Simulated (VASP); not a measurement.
Wanted: the native input for a VASP 6.6.1 run.

```yaml
Task: single point
Functional: HSE06
Potentials_or_basis: VASP PAW PBE potentials, release 64 (Cd, In_d, Te)
Cutoff: 400 eV
k_mesh: 1 × 1 × 1
Occupations: gaussian, width 0.01 eV
Spin: collinear spin, ferromagnetic start
Starting_moments: "[0.0, 0.0, 0.0, 0.0, 0.0, 0.0, 0.0, 0.0, 0.0, 0.0, 0.0, 0.0, 0.0, 0.0, 0.0, 0.25, 0.0, 0.0, 0.0, 0.25, 0.0, 0.25, 0.0, 0.0, 0.0, 0.0, 0.0, 0.0, 0.0, 0.0, 0.25] μB"
Grid_for_exact_exchange_PRECFOCK: Fast
Screening_parameter: 0.2 1/A
Further_INCAR_settings: PREC = Normal; LREAL = Auto; ALGO = Normal; EDIFF = 1e-06; AMIX = 0.2; BMIX = 0.0001
```

The system is Cd14InTe16 (a cell with a defect).

```xyz
31
Lattice="6.6223 6.6223 6.6223 -6.6223 -6.6223 6.6223 6.6223 -6.6223 -6.6223" Properties=species:S:1:pos:R:3 pbc="T T T"
Cd    6.5664   -3.3389   -3.2418
Cd    6.6589   -0.0919    6.5645
Cd    3.3829   -3.4085   -0.0793
Cd    0.0894   -6.5441    6.6695
Cd    3.3049   -6.6402    3.2685
Cd    0.0108   -0.0685    0.0762
Cd   -3.2982   -6.6341    3.3493
Cd   -0.0345   -3.2838    3.2560
Cd    3.2992    0.0103    3.3505
Cd    0.0376   -3.3553    9.8672
Cd    3.2212   -3.3219    6.7020
Cd    3.2212   -9.9047   -0.0583
Cd    6.5309   -6.5423   -0.0714
Cd   10.0079   -3.2312    0.0436
In    6.6614   -3.2584    3.4130
Te    4.8506   -5.0845   -1.8257
Te    8.2883   -1.6465   -1.6439
Te    1.6523   -4.9752    1.6117
Te    4.9906   -1.6765    1.6598
Te    8.4029    1.5540    1.7770
Te    4.9671   -4.9625    4.9871
Te    8.4075   -1.5271    4.8000
Te    8.2805   -4.9520   -4.9518
Te   -1.6442   -4.9576    4.9836
Te    1.6297   -1.6539    4.9833
Te    4.9825    1.6658    4.9832
Te    1.6599   -1.6812   -1.6437
Te    4.9578   -1.6444    8.2693
Te   -1.6556   -1.6649    8.2313
Te    8.2537   -4.9354    1.6781
Te    4.8982   -8.1667   -4.8667
```

One way to write it, as run:

POSCAR

```
Cd14InTe16                              
1.0
    6.6222820000      6.6222820000      6.6222820000
   -6.6222820000     -6.6222820000      6.6222820000
    6.6222820000     -6.6222820000     -6.6222820000
  Cd              In              Te            
    14     1    16
Direct
     0.2510190649347344    0.0073334227728954    0.7478794385545791
     0.9984054130827111    0.5025776039723833    0.5097035444879633
     0.2494254331463913    0.2513644408734113    0.5127698202304429
     0.5103187794084806    0.9976590903814031    0.5008473399758140
     0.4963072914076431    0.7481329604767748    0.7508831531500919
     0.0065711525899813    0.0109284203538545    0.0059864824180994
     0.0038585954404911    0.7537724681452560    0.2518714779506510
     0.2432330955449920    0.4937738229600226    0.2453327880008388
     0.5020758113027627    0.2521966175464094    0.2483223299330966
     0.7478405671880902    0.9983336778895934    0.2561706408452774
     0.7492268557312416    0.7568312374270633    0.4940200089018663
     0.2388090829608052    0.7434245736680173    0.9910404278022829
     0.4877100573632113    0.4885726006376990    0.9870587584899788
     0.7589156160199252    0.2472581568577055    0.9995927260521835
     0.7606405697482385    0.5037041085060499    0.7489650300005538
     0.2283894151863106    0.2460514614123497    0.7501307159272330
     0.5016704859767122    0.0001944537064682    0.7501078691131444
     0.2464398685274258    0.4973240712497017    0.5003936105661719
     0.5021267301141413    0.2519051488836325    0.5033870651677619
     0.7686099374682035    0.0168381386519873    0.5171142304673315
     0.7515711269482134    0.7512179065192217    0.7497125065010638
     0.9972034582959047    0.4777148523610858    0.7500854058302502
     0.2513208868600483    0.0000121838127297    0.9990878555267312
     0.2521331464856061    0.7505857269444823    0.2501750952420729
     0.4993039884259587    0.5011281775347443    0.2479223494790436
     0.7524394343773101    0.2504706821956791    0.2504186458307900
     0.0012208779137526    0.0028308719869514    0.2522652609003073
     0.9986767505901468    0.7485116240106529    0.4984816942337122
     0.4964822672959493    0.7471919842452504    0.0006993416608935
     0.7498794150811363    0.4993368939107244    0.9958114788150526
     0.0023830145834798    0.2491634601057957    0.9864401479447162
```

INCAR.step1

```
PREC = Normal ; ENCUT = 400
EDIFF = 1E-5 ; ISMEAR = 0
SIGMA = 0.01 ; LREAL = Auto
LASPH = T ; NELM = 150
ALGO = Normal ; ISIF = 2
LWAVE = T ; LCHARG = F
ISPIN = 2 ; MAGMOM = 0 0 0 0 0 0 0 0 0 0 0 0 0 0 0 0.25 0 0 0 0.25 0 0.25 0 0 0 0 0 0 0 0 0.25
LORBIT = 11 ; AMIX = 0.2
BMIX = 1E-4 ; AMIX_MAG = 0.8
BMIX_MAG = 1E-4 ; ICORELEVEL = 1
GGA = PE ; LUSENCCL = F
```

INCAR.step2

```
PREC = Normal ; ENCUT = 400
EDIFF = 1E-6 ; ISMEAR = 0
SIGMA = 0.01 ; LREAL = Auto
LASPH = T ; NELM = 150
ALGO = Normal ; ISIF = 2
LWAVE = F ; LCHARG = F
ISPIN = 2 ; MAGMOM = 0 0 0 0 0 0 0 0 0 0 0 0 0 0 0 0.25 0 0 0 0.25 0 0.25 0 0 0 0 0 0 0 0 0.25
LORBIT = 11 ; GGA = PE
LHFCALC = T ; HFSCREEN = 0.2
PRECFOCK = Fast ; AMIX = 0.2
BMIX = 1E-4 ; AMIX_MAG = 0.8
BMIX_MAG = 1E-4 ; ICORELEVEL = 1
ISTART = 1 ; LUSENCCL = F
```

KPOINTS

```
Automatic mesh
0
Gamma
  1 1 1
```

Potentials or basis: VASP PAW PBE potentials, release 64 (Cd, In_d, Te).

Command:

```bash
$ cat potpaw_PBE.64/Cd/POTCAR potpaw_PBE.64/In_d/POTCAR potpaw_PBE.64/Te/POTCAR > POTCAR
$ cp INCAR.step1 INCAR
$ mpirun -np 1 vasp_gam > vasp.out
$ cp INCAR.step2 INCAR
$ mpirun -np 1 vasp_gam > vasp.out
```

It gave:

The pressure is -1.8 GPa and the largest force is 0.339 eV/Å. The band gap on the k mesh is 0.31 eV, direct, the net moment is 1.00 μB per cell and the site moments are Cd -0.00, +0.00; In -0.00; Te +0.04, +0.01, +0.05, +0.13, +0.03, +0.17 μB. The valence electrons inside the program's atomic spheres are Cd 10.27; In 11.33; Te 3.50, 3.52, 3.51, 3.48, 3.53, 3.47.

Caveat: the PAW data sets were made with another functional, which shifts forces and pressure a little; spin-orbit coupling is left out, which moves the levels of the heavy elements.

Wall time 38 min on 1 × NVIDIA H100 80GB with 1 thread of AMD EPYC 7R13 Processor (Zen 3), with other jobs on the host, peak memory 1.4 GiB.
